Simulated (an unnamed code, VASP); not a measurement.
# Ge (Germanium) in two plane-wave programs, part 4 of 5

Aim: how closely do two programs agree when they are given the same cell, functional and k mesh? Of the first pair: The structure shown is the start of the unnamed-code relaxation below; VASP solves that cell, so the two are compared at the walk's first step.

VASP 6.6.1 and the unnamed code.

So far. Step 4 (Differences): The forces differ by 1.3 meV/Å r.m.s., which is 2.4 % of the r.m.s. force of 0.054 eV/Å (both taken over all components). Step 5 (unnamed code: relaxation, PBEsol): This is the run of step 2 again, met here at its other cell.

### 6. VASP: single point, PBEsol, cell relaxed in part, pair 2

Level of this step: PBEsol; plane waves and PAW (Ge_d) (VASP).

The same cell, functional, mesh and smearing now go to VASP, with its own data sets.

File INCAR:

```
SYSTEM = Ge
PREC = Accurate
ENCUT = 500
EDIFF = 1E-06
NELM = 120
ISMEAR = 0
SIGMA = 0.015
LREAL = .FALSE.
ALGO = Normal
GGA = PS
NBANDS = 20
LORBIT = 11
LWAVE = .FALSE.
LCHARG = .FALSE.
ISIF = 2
ISYM = 2
LASPH = .TRUE.
GGA_COMPAT = .FALSE.
KPAR = 2
```

File POSCAR:

```
Ge
1.0
   -0.0436894800      2.7963285121      2.8690596956
    2.7963285121     -0.0436894800      2.8690596956
    2.7526390321      2.7526390321      0.0000000000
Ge
2
Direct
    0.4979301560      0.4979301560      0.5020289938
    0.7520698440      0.7520698440      0.7479710062
```

File KPOINTS:

```
Points of the shifted mesh
1728
Reciprocal
 0.0416666667  0.0416666667  0.0416666667 1
 0.0416666667  0.0416666667  0.1250000000 1
 0.0416666667  0.0416666667  0.2083333333 1
 0.0416666667  0.0416666667  0.2916666667 1
 0.0416666667  0.0416666667  0.3750000000 1
 0.0416666667  0.0416666667  0.4583333333 1
 0.0416666667  0.0416666667  0.5416666667 1
 0.0416666667  0.0416666667  0.6250000000 1
 0.0416666667  0.0416666667  0.7083333333 1
 0.0416666667  0.0416666667  0.7916666667 1
 0.0416666667  0.0416666667  0.8750000000 1
 0.0416666667  0.0416666667  0.9583333333 1
 0.0416666667  0.1250000000  0.0416666667 1
 0.0416666667  0.1250000000  0.1250000000 1
 0.0416666667  0.1250000000  0.2083333333 1
 0.0416666667  0.1250000000  0.2916666667 1
 0.0416666667  0.1250000000  0.3750000000 1
 0.0416666667  0.1250000000  0.4583333333 1
 0.0416666667  0.1250000000  0.5416666667 1
 0.0416666667  0.1250000000  0.6250000000 1
 0.0416666667  0.1250000000  0.7083333333 1
 0.0416666667  0.1250000000  0.7916666667 1
 0.0416666667  0.1250000000  0.8750000000 1
 0.0416666667  0.1250000000  0.9583333333 1
 0.0416666667  0.2083333333  0.0416666667 1
 0.0416666667  0.2083333333  0.1250000000 1
 0.0416666667  0.2083333333  0.2083333333 1
 0.0416666667  0.2083333333  0.2916666667 1
 0.0416666667  0.2083333333  0.3750000000 1
 0.0416666667  0.2083333333  0.4583333333 1
 0.0416666667  0.2083333333  0.5416666667 1
 0.0416666667  0.2083333333  0.6250000000 1
 0.0416666667  0.2083333333  0.7083333333 1
 0.0416666667  0.2083333333  0.7916666667 1
 0.0416666667  0.2083333333  0.8750000000 1
 0.0416666667  0.2083333333  0.9583333333 1
 0.0416666667  0.2916666667  0.0416666667 1
 0.0416666667  0.2916666667  0.1250000000 1
 0.0416666667  0.2916666667  0.2083333333 1
 0.0416666667  0.2916666667  0.2916666667 1
 0.0416666667  0.2916666667  0.3750000000 1
 0.0416666667  0.2916666667  0.4583333333 1
 0.0416666667  0.2916666667  0.5416666667 1
 0.0416666667  0.2916666667  0.6250000000 1
 0.0416666667  0.2916666667  0.7083333333 1
 0.0416666667  0.2916666667  0.7916666667 1
 0.0416666667  0.2916666667  0.8750000000 1
 0.0416666667  0.2916666667  0.9583333333 1
 0.0416666667  0.3750000000  0.0416666667 1
 0.0416666667  0.3750000000  0.1250000000 1
 0.0416666667  0.3750000000  0.2083333333 1
 0.0416666667  0.3750000000  0.2916666667 1
 0.0416666667  0.3750000000  0.3750000000 1
 0.0416666667  0.3750000000  0.4583333333 1
 0.0416666667  0.3750000000  0.5416666667 1
 0.0416666667  0.3750000000  0.6250000000 1
 0.0416666667  0.3750000000  0.7083333333 1
 0.0416666667  0.3750000000  0.7916666667 1
 0.0416666667  0.3750000000  0.8750000000 1
 0.0416666667  0.3750000000  0.9583333333 1
 0.0416666667  0.4583333333  0.0416666667 1
 0.0416666667  0.4583333333  0.1250000000 1
 0.0416666667  0.4583333333  0.2083333333 1
 0.0416666667  0.4583333333  0.2916666667 1
 0.0416666667  0.4583333333  0.3750000000 1
 0.0416666667  0.4583333333  0.4583333333 1
 0.0416666667  0.4583333333  0.5416666667 1
 0.0416666667  0.4583333333  0.6250000000 1
 0.0416666667  0.4583333333  0.7083333333 1
 0.0416666667  0.4583333333  0.7916666667 1
 0.0416666667  0.4583333333  0.8750000000 1
 0.0416666667  0.4583333333  0.9583333333 1
 0.0416666667  0.5416666667  0.0416666667 1
 0.0416666667  0.5416666667  0.1250000000 1
 0.0416666667  0.5416666667  0.2083333333 1
 0.0416666667  0.5416666667  0.2916666667 1
 0.0416666667  0.5416666667  0.3750000000 1
 0.0416666667  0.5416666667  0.4583333333 1
 0.0416666667  0.5416666667  0.5416666667 1
 0.0416666667  0.5416666667  0.6250000000 1
 0.0416666667  0.5416666667  0.7083333333 1
 0.0416666667  0.5416666667  0.7916666667 1
 0.0416666667  0.5416666667  0.8750000000 1
 0.0416666667  0.5416666667  0.9583333333 1
 0.0416666667  0.6250000000  0.0416666667 1
 0.0416666667  0.6250000000  0.1250000000 1
 0.0416666667  0.6250000000  0.2083333333 1
 0.0416666667  0.6250000000  0.2916666667 1
 0.0416666667  0.6250000000  0.3750000000 1
 0.0416666667  0.6250000000  0.4583333333 1
 0.0416666667  0.6250000000  0.5416666667 1
 0.0416666667  0.6250000000  0.6250000000 1
 0.0416666667  0.6250000000  0.7083333333 1
 0.0416666667  0.6250000000  0.7916666667 1
 0.0416666667  0.6250000000  0.8750000000 1
 0.0416666667  0.6250000000  0.9583333333 1
 0.0416666667  0.7083333333  0.0416666667 1
 0.0416666667  0.7083333333  0.1250000000 1
 0.0416666667  0.7083333333  0.2083333333 1
 0.0416666667  0.7083333333  0.2916666667 1
 0.0416666667  0.7083333333  0.3750000000 1
 0.0416666667  0.7083333333  0.4583333333 1
 0.0416666667  0.7083333333  0.5416666667 1
 0.0416666667  0.7083333333  0.6250000000 1
 0.0416666667  0.7083333333  0.7083333333 1
 0.0416666667  0.7083333333  0.7916666667 1
 0.0416666667  0.7083333333  0.8750000000 1
 0.0416666667  0.7083333333  0.9583333333 1
 0.0416666667  0.7916666667  0.0416666667 1
 0.0416666667  0.7916666667  0.1250000000 1
 0.0416666667  0.7916666667  0.2083333333 1
 0.0416666667  0.7916666667  0.2916666667 1
[... 1390 lines left out ...]
 0.8750000000  0.4583333333  0.1250000000 1
 0.8750000000  0.4583333333  0.2083333333 1
 0.8750000000  0.4583333333  0.2916666667 1
 0.8750000000  0.4583333333  0.3750000000 1
 0.8750000000  0.4583333333  0.4583333333 1
 0.8750000000  0.4583333333  0.5416666667 1
 0.8750000000  0.4583333333  0.6250000000 1
 0.8750000000  0.4583333333  0.7083333333 1
 0.8750000000  0.4583333333  0.7916666667 1
 0.8750000000  0.4583333333  0.8750000000 1
 0.8750000000  0.4583333333  0.9583333333 1
 0.8750000000  0.5416666667  0.0416666667 1
 0.8750000000  0.5416666667  0.1250000000 1
 0.8750000000  0.5416666667  0.2083333333 1
 0.8750000000  0.5416666667  0.2916666667 1
 0.8750000000  0.5416666667  0.3750000000 1
 0.8750000000  0.5416666667  0.4583333333 1
 0.8750000000  0.5416666667  0.5416666667 1
 0.8750000000  0.5416666667  0.6250000000 1
 0.8750000000  0.5416666667  0.7083333333 1
 0.8750000000  0.5416666667  0.7916666667 1
 0.8750000000  0.5416666667  0.8750000000 1
 0.8750000000  0.5416666667  0.9583333333 1
 0.8750000000  0.6250000000  0.0416666667 1
 0.8750000000  0.6250000000  0.1250000000 1
 0.8750000000  0.6250000000  0.2083333333 1
 0.8750000000  0.6250000000  0.2916666667 1
 0.8750000000  0.6250000000  0.3750000000 1
 0.8750000000  0.6250000000  0.4583333333 1
 0.8750000000  0.6250000000  0.5416666667 1
 0.8750000000  0.6250000000  0.6250000000 1
 0.8750000000  0.6250000000  0.7083333333 1
 0.8750000000  0.6250000000  0.7916666667 1
 0.8750000000  0.6250000000  0.8750000000 1
 0.8750000000  0.6250000000  0.9583333333 1
 0.8750000000  0.7083333333  0.0416666667 1
 0.8750000000  0.7083333333  0.1250000000 1
 0.8750000000  0.7083333333  0.2083333333 1
 0.8750000000  0.7083333333  0.2916666667 1
 0.8750000000  0.7083333333  0.3750000000 1
 0.8750000000  0.7083333333  0.4583333333 1
 0.8750000000  0.7083333333  0.5416666667 1
 0.8750000000  0.7083333333  0.6250000000 1
 0.8750000000  0.7083333333  0.7083333333 1
 0.8750000000  0.7083333333  0.7916666667 1
 0.8750000000  0.7083333333  0.8750000000 1
 0.8750000000  0.7083333333  0.9583333333 1
 0.8750000000  0.7916666667  0.0416666667 1
 0.8750000000  0.7916666667  0.1250000000 1
 0.8750000000  0.7916666667  0.2083333333 1
 0.8750000000  0.7916666667  0.2916666667 1
 0.8750000000  0.7916666667  0.3750000000 1
 0.8750000000  0.7916666667  0.4583333333 1
 0.8750000000  0.7916666667  0.5416666667 1
 0.8750000000  0.7916666667  0.6250000000 1
 0.8750000000  0.7916666667  0.7083333333 1
 0.8750000000  0.7916666667  0.7916666667 1
 0.8750000000  0.7916666667  0.8750000000 1
 0.8750000000  0.7916666667  0.9583333333 1
 0.8750000000  0.8750000000  0.0416666667 1
 0.8750000000  0.8750000000  0.1250000000 1
 0.8750000000  0.8750000000  0.2083333333 1
 0.8750000000  0.8750000000  0.2916666667 1
 0.8750000000  0.8750000000  0.3750000000 1
 0.8750000000  0.8750000000  0.4583333333 1
 0.8750000000  0.8750000000  0.5416666667 1
 0.8750000000  0.8750000000  0.6250000000 1
 0.8750000000  0.8750000000  0.7083333333 1
 0.8750000000  0.8750000000  0.7916666667 1
 0.8750000000  0.8750000000  0.8750000000 1
 0.8750000000  0.8750000000  0.9583333333 1
 0.8750000000  0.9583333333  0.0416666667 1
 0.8750000000  0.9583333333  0.1250000000 1
 0.8750000000  0.9583333333  0.2083333333 1
 0.8750000000  0.9583333333  0.2916666667 1
 0.8750000000  0.9583333333  0.3750000000 1
 0.8750000000  0.9583333333  0.4583333333 1
 0.8750000000  0.9583333333  0.5416666667 1
 0.8750000000  0.9583333333  0.6250000000 1
 0.8750000000  0.9583333333  0.7083333333 1
 0.8750000000  0.9583333333  0.7916666667 1
 0.8750000000  0.9583333333  0.8750000000 1
 0.8750000000  0.9583333333  0.9583333333 1
 0.9583333333  0.0416666667  0.0416666667 1
 0.9583333333  0.0416666667  0.1250000000 1
 0.9583333333  0.0416666667  0.2083333333 1
 0.9583333333  0.0416666667  0.2916666667 1
 0.9583333333  0.0416666667  0.3750000000 1
 0.9583333333  0.0416666667  0.4583333333 1
 0.9583333333  0.0416666667  0.5416666667 1
 0.9583333333  0.0416666667  0.6250000000 1
 0.9583333333  0.0416666667  0.7083333333 1
 0.9583333333  0.0416666667  0.7916666667 1
 0.9583333333  0.0416666667  0.8750000000 1
 0.9583333333  0.0416666667  0.9583333333 1
 0.9583333333  0.1250000000  0.0416666667 1
 0.9583333333  0.1250000000  0.1250000000 1
 0.9583333333  0.1250000000  0.2083333333 1
 0.9583333333  0.1250000000  0.2916666667 1
 0.9583333333  0.1250000000  0.3750000000 1
 0.9583333333  0.1250000000  0.4583333333 1
 0.9583333333  0.1250000000  0.5416666667 1
 0.9583333333  0.1250000000  0.6250000000 1
 0.9583333333  0.1250000000  0.7083333333 1
 0.9583333333  0.1250000000  0.7916666667 1
 0.9583333333  0.1250000000  0.8750000000 1
 0.9583333333  0.1250000000  0.9583333333 1
 0.9583333333  0.2083333333  0.0416666667 1
 0.9583333333  0.2083333333  0.1250000000 1
 0.9583333333  0.2083333333  0.2083333333 1
 0.9583333333  0.2083333333  0.2916666667 1
 0.9583333333  0.2083333333  0.3750000000 1
 0.9583333333  0.2083333333  0.4583333333 1
 0.9583333333  0.2083333333  0.5416666667 1
 0.9583333333  0.2083333333  0.6250000000 1
 0.9583333333  0.2083333333  0.7083333333 1
 0.9583333333  0.2083333333  0.7916666667 1
 0.9583333333  0.2083333333  0.8750000000 1
 0.9583333333  0.2083333333  0.9583333333 1
 0.9583333333  0.2916666667  0.0416666667 1
 0.9583333333  0.2916666667  0.1250000000 1
 0.9583333333  0.2916666667  0.2083333333 1
 0.9583333333  0.2916666667  0.2916666667 1
 0.9583333333  0.2916666667  0.3750000000 1
 0.9583333333  0.2916666667  0.4583333333 1
 0.9583333333  0.2916666667  0.5416666667 1
 0.9583333333  0.2916666667  0.6250000000 1
 0.9583333333  0.2916666667  0.7083333333 1
 0.9583333333  0.2916666667  0.7916666667 1
 0.9583333333  0.2916666667  0.8750000000 1
 0.9583333333  0.2916666667  0.9583333333 1
 0.9583333333  0.3750000000  0.0416666667 1
 0.9583333333  0.3750000000  0.1250000000 1
 0.9583333333  0.3750000000  0.2083333333 1
 0.9583333333  0.3750000000  0.2916666667 1
 0.9583333333  0.3750000000  0.3750000000 1
 0.9583333333  0.3750000000  0.4583333333 1
 0.9583333333  0.3750000000  0.5416666667 1
 0.9583333333  0.3750000000  0.6250000000 1
 0.9583333333  0.3750000000  0.7083333333 1
 0.9583333333  0.3750000000  0.7916666667 1
 0.9583333333  0.3750000000  0.8750000000 1
 0.9583333333  0.3750000000  0.9583333333 1
 0.9583333333  0.4583333333  0.0416666667 1
 0.9583333333  0.4583333333  0.1250000000 1
 0.9583333333  0.4583333333  0.2083333333 1
 0.9583333333  0.4583333333  0.2916666667 1
 0.9583333333  0.4583333333  0.3750000000 1
 0.9583333333  0.4583333333  0.4583333333 1
 0.9583333333  0.4583333333  0.5416666667 1
 0.9583333333  0.4583333333  0.6250000000 1
 0.9583333333  0.4583333333  0.7083333333 1
 0.9583333333  0.4583333333  0.7916666667 1
 0.9583333333  0.4583333333  0.8750000000 1
 0.9583333333  0.4583333333  0.9583333333 1
 0.9583333333  0.5416666667  0.0416666667 1
 0.9583333333  0.5416666667  0.1250000000 1
 0.9583333333  0.5416666667  0.2083333333 1
 0.9583333333  0.5416666667  0.2916666667 1
 0.9583333333  0.5416666667  0.3750000000 1
 0.9583333333  0.5416666667  0.4583333333 1
 0.9583333333  0.5416666667  0.5416666667 1
 0.9583333333  0.5416666667  0.6250000000 1
 0.9583333333  0.5416666667  0.7083333333 1
 0.9583333333  0.5416666667  0.7916666667 1
 0.9583333333  0.5416666667  0.8750000000 1
 0.9583333333  0.5416666667  0.9583333333 1
 0.9583333333  0.6250000000  0.0416666667 1
 0.9583333333  0.6250000000  0.1250000000 1
 0.9583333333  0.6250000000  0.2083333333 1
 0.9583333333  0.6250000000  0.2916666667 1
 0.9583333333  0.6250000000  0.3750000000 1
 0.9583333333  0.6250000000  0.4583333333 1
 0.9583333333  0.6250000000  0.5416666667 1
 0.9583333333  0.6250000000  0.6250000000 1
 0.9583333333  0.6250000000  0.7083333333 1
 0.9583333333  0.6250000000  0.7916666667 1
 0.9583333333  0.6250000000  0.8750000000 1
 0.9583333333  0.6250000000  0.9583333333 1
 0.9583333333  0.7083333333  0.0416666667 1
 0.9583333333  0.7083333333  0.1250000000 1
 0.9583333333  0.7083333333  0.2083333333 1
 0.9583333333  0.7083333333  0.2916666667 1
 0.9583333333  0.7083333333  0.3750000000 1
 0.9583333333  0.7083333333  0.4583333333 1
 0.9583333333  0.7083333333  0.5416666667 1
 0.9583333333  0.7083333333  0.6250000000 1
 0.9583333333  0.7083333333  0.7083333333 1
 0.9583333333  0.7083333333  0.7916666667 1
 0.9583333333  0.7083333333  0.8750000000 1
 0.9583333333  0.7083333333  0.9583333333 1
 0.9583333333  0.7916666667  0.0416666667 1
 0.9583333333  0.7916666667  0.1250000000 1
 0.9583333333  0.7916666667  0.2083333333 1
 0.9583333333  0.7916666667  0.2916666667 1
 0.9583333333  0.7916666667  0.3750000000 1
 0.9583333333  0.7916666667  0.4583333333 1
 0.9583333333  0.7916666667  0.5416666667 1
 0.9583333333  0.7916666667  0.6250000000 1
 0.9583333333  0.7916666667  0.7083333333 1
 0.9583333333  0.7916666667  0.7916666667 1
 0.9583333333  0.7916666667  0.8750000000 1
 0.9583333333  0.7916666667  0.9583333333 1
 0.9583333333  0.8750000000  0.0416666667 1
 0.9583333333  0.8750000000  0.1250000000 1
 0.9583333333  0.8750000000  0.2083333333 1
 0.9583333333  0.8750000000  0.2916666667 1
 0.9583333333  0.8750000000  0.3750000000 1
 0.9583333333  0.8750000000  0.4583333333 1
 0.9583333333  0.8750000000  0.5416666667 1
 0.9583333333  0.8750000000  0.6250000000 1
 0.9583333333  0.8750000000  0.7083333333 1
 0.9583333333  0.8750000000  0.7916666667 1
 0.9583333333  0.8750000000  0.8750000000 1
 0.9583333333  0.8750000000  0.9583333333 1
 0.9583333333  0.9583333333  0.0416666667 1
 0.9583333333  0.9583333333  0.1250000000 1
 0.9583333333  0.9583333333  0.2083333333 1
 0.9583333333  0.9583333333  0.2916666667 1
 0.9583333333  0.9583333333  0.3750000000 1
 0.9583333333  0.9583333333  0.4583333333 1
 0.9583333333  0.9583333333  0.5416666667 1
 0.9583333333  0.9583333333  0.6250000000 1
 0.9583333333  0.9583333333  0.7083333333 1
 0.9583333333  0.9583333333  0.7916666667 1
 0.9583333333  0.9583333333  0.8750000000 1
 0.9583333333  0.9583333333  0.9583333333 1
```

PAW data sets: Ge_d (PBE family, release 64).

Command:

```console
$ mpirun -np 2 vasp_std
```

Numbers of over 12 decimals in the logs are rounded to 6 here.

The log of the run:

```text
[banner, memory and clock lines left out]
running    2 mpi-ranks, on    1 nodes
[...]
[... a notice as in an earlier step ...]

 LDA part: xc-table for (Slater+PW92), standard interpolation
 POSCAR, INCAR and KPOINTS ok, starting setup
[...]
entering main loop
       N       E                     dE             d eps       ncg     rms          rms(c)
DAV:   1     0.182245156174E+03    0.18225E+03   -0.14613E+04 74524   0.375E+03
DAV:   2     0.155325745133E+02   -0.16671E+03   -0.16228E+03 69268   0.587E+02
DAV:   3    -0.921233863378E+01   -0.24745E+02   -0.24565E+02 77968   0.144E+02
DAV:   4    -0.100020143969E+02   -0.78968E+00   -0.78907E+00 78028   0.304E+01
[...]
DAV:  10    -0.985813577115E+01   -0.12596E-04   -0.19550E-05 89804   0.396E-02    0.543E-03
DAV:  11    -0.985813695892E+01   -0.11878E-05   -0.33636E-06 70304   0.214E-02    0.131E-03
DAV:  12    -0.985813681322E+01    0.14571E-06   -0.63733E-07 44600   0.156E-02
   1 F= -.98581368E+01 E0= -.98581364E+01  d E =-.826863E-06
```

OUTCAR, selected parts (step 6):

```text
  Total        0.5365062      0.5365062     -0.0306509      0.5631890     -0.0016692     -0.0016691
  in kB       19.1622016     19.1622016     -1.0947466     20.1152198     -0.0596170     -0.0596163
  external PRESSURE =      12.4098855 kB  Pullay stress =       0.0000000 kB

 POSITION                                       TOTAL-FORCE (eV/Angst)
 -----------------------------------------------------------------------------------
      2.75253      2.75253      2.85718        -0.000283     -0.000283      0.000745
      4.12907      4.12907      4.31547         0.000283      0.000283     -0.000745
 -----------------------------------------------------------------------------------
    total drift:                               -0.000000      0.000000      0.000000

  FREE ENERGIE OF THE ION-ELECTRON SYSTEM (eV)
  ---------------------------------------------------
  free  energy   TOTEN  =        -9.8581368132 eV

  energy  without entropy=       -9.8581359864  energy(sigma->0) =       -9.85813640

[... 1 part as in an earlier step ...]

[... 2 further parts left out ...]
[key lines of the parts left out:]
E-fermi :   4.9265
```

The run ends at a pressure of 1.24 GPa, with forces up to 8.5e-4 eV/Å.

### 7. Differences

What differs besides the data sets and the points named for the pairs above, as far as they apply: the cutoff is 420 eV in the unnamed code and 500 eV in VASP; the unnamed code's pressure holds a Pulay correction, VASP's none. Total energies have different zeros and are not compared.

The two programs side by side:

```
              quantity  unnamed  VASP  difference
        pressure (GPa)    1.34   1.24       +0.10
gap on the k mesh (eV)   0.049  0.053      -0.004
```

A gap on the mesh is an upper bound, since the band edges may lie between its points.

### 8. The unnamed code: relaxation, PBEsol

The two programs are compared at the cell with which this relaxation starts, whose forces are those of its first step. The cell compared in this pair holds 44.97 Å³, against 44.86 Å³ for the pair before.

The structure compared here is the start of the unnamed-code relaxation; VASP solves that cell, so the two are compared at the walk's first step.

File input.yaml:

```yaml
crystal:
  lattice:
    - [-0.0286637273, 2.8096804814, 2.8484245899]
    - [2.8096804814, -0.0286637273, 2.8484245899]
    - [2.7810167541, 2.7810167541, 0.0]
  atoms:
    - { symbol: Ge, position: [0.4993092259, 0.4993092259, 0.5006396827] }
    - { symbol: Ge, position: [0.7506907741, 0.7506907741, 0.7493603173] }
  conventional_axes: [[0, 0, 1], [1, -1, 0], [1, 1, -1]]
kpoints:
  mp_grid: { grid: [12, 12, 12], shift: [0.5, 0.5, 0.5] }
hamiltonian:
  xc: pbesol
  pseudopotentials: { kind: paw, paw: { folder: soft_1 }, xc_functional: pbe }
scf:
  occupations: { method: gaussian, width: 0.015 }
output:
  forces: true
  stress: true
  eigenvalues: true
relax:
  adjacent_minimum: "off"
  f_tol: 0.001
  max_steps: 60
  cell: { stress_tol: 0.01, fix: [a, angles] }
```

Command:

```console
$ dft run input.yaml --threads 4 --pin off --max-ram 10240MiB --backend cpu --events-out ev --progress --plain --runs-dir out
```

The log of the run:

```text
[...]
Crystal: 2 atoms, lattice volume = 44.968 Å³
Basis set: ecut = 420 eV, 889 PW (Γ), exchange–correlation on 54×54×54 points (8 copies of the dense FFT grid, shifted against one another)
Bands: 18, of which v1, the nominal top of the filled ones, is band 14 counted from 1 (13 counted from 0)
Symmetry: 4 space group operations
[...]
k-points: 468 of 1728
[...]
k-point 467: bands = [... 10 lower, -2.1455, 0.8513, 6.1999, 6.8521, 9.2218, 11.9913, 12.3576, 15.7171]
--- Relaxed structure (3 steps of the walk, 3 accepted, 1 SCFs on fresh bases) ---
[...]
cell:  # Å, volume = 45.1439 Å³
    - [-0.029045, 2.810061, 2.858800]
    - [2.810061, -0.029045, 2.858800]
    - [2.7810167541, 2.7810167541, 0.0]
  atoms:
    - { symbol: Ge, position: [0.498627, 0.498627, 0.501327] }
    - { symbol: Ge, position: [0.751373, 0.751373, 0.748673] }
[key lines of the parts left out:]
SCF converged after 5 iterations
Free energy (F): -8507.000355 eV
Fermi energy:    8.436374 eV
P = ⅓ Tr σ = 0.8664 GPa (8.664 kbar)
```

Elapsed: 15 s, on 4 threads of Arm Neoverse V2, shared host; peak memory 0.61 GiB.

[end of part 4 of 5]

[Lines on the potential files, build, host, timing and source positions are cut from VASP's logs without a mark.]

[Logs are printed without paths, hosts, clocks, repeated set-up lines and the standing remarks that a program may print on its own settings, such as how far it seeks lower states.]

[Hosts, paths, dates, database ids (printed as entryN), source tags and the programs' standing remarks are cut or masked in the printed files.]

[VASP runs that did not converge can be left out without a line of their own.]
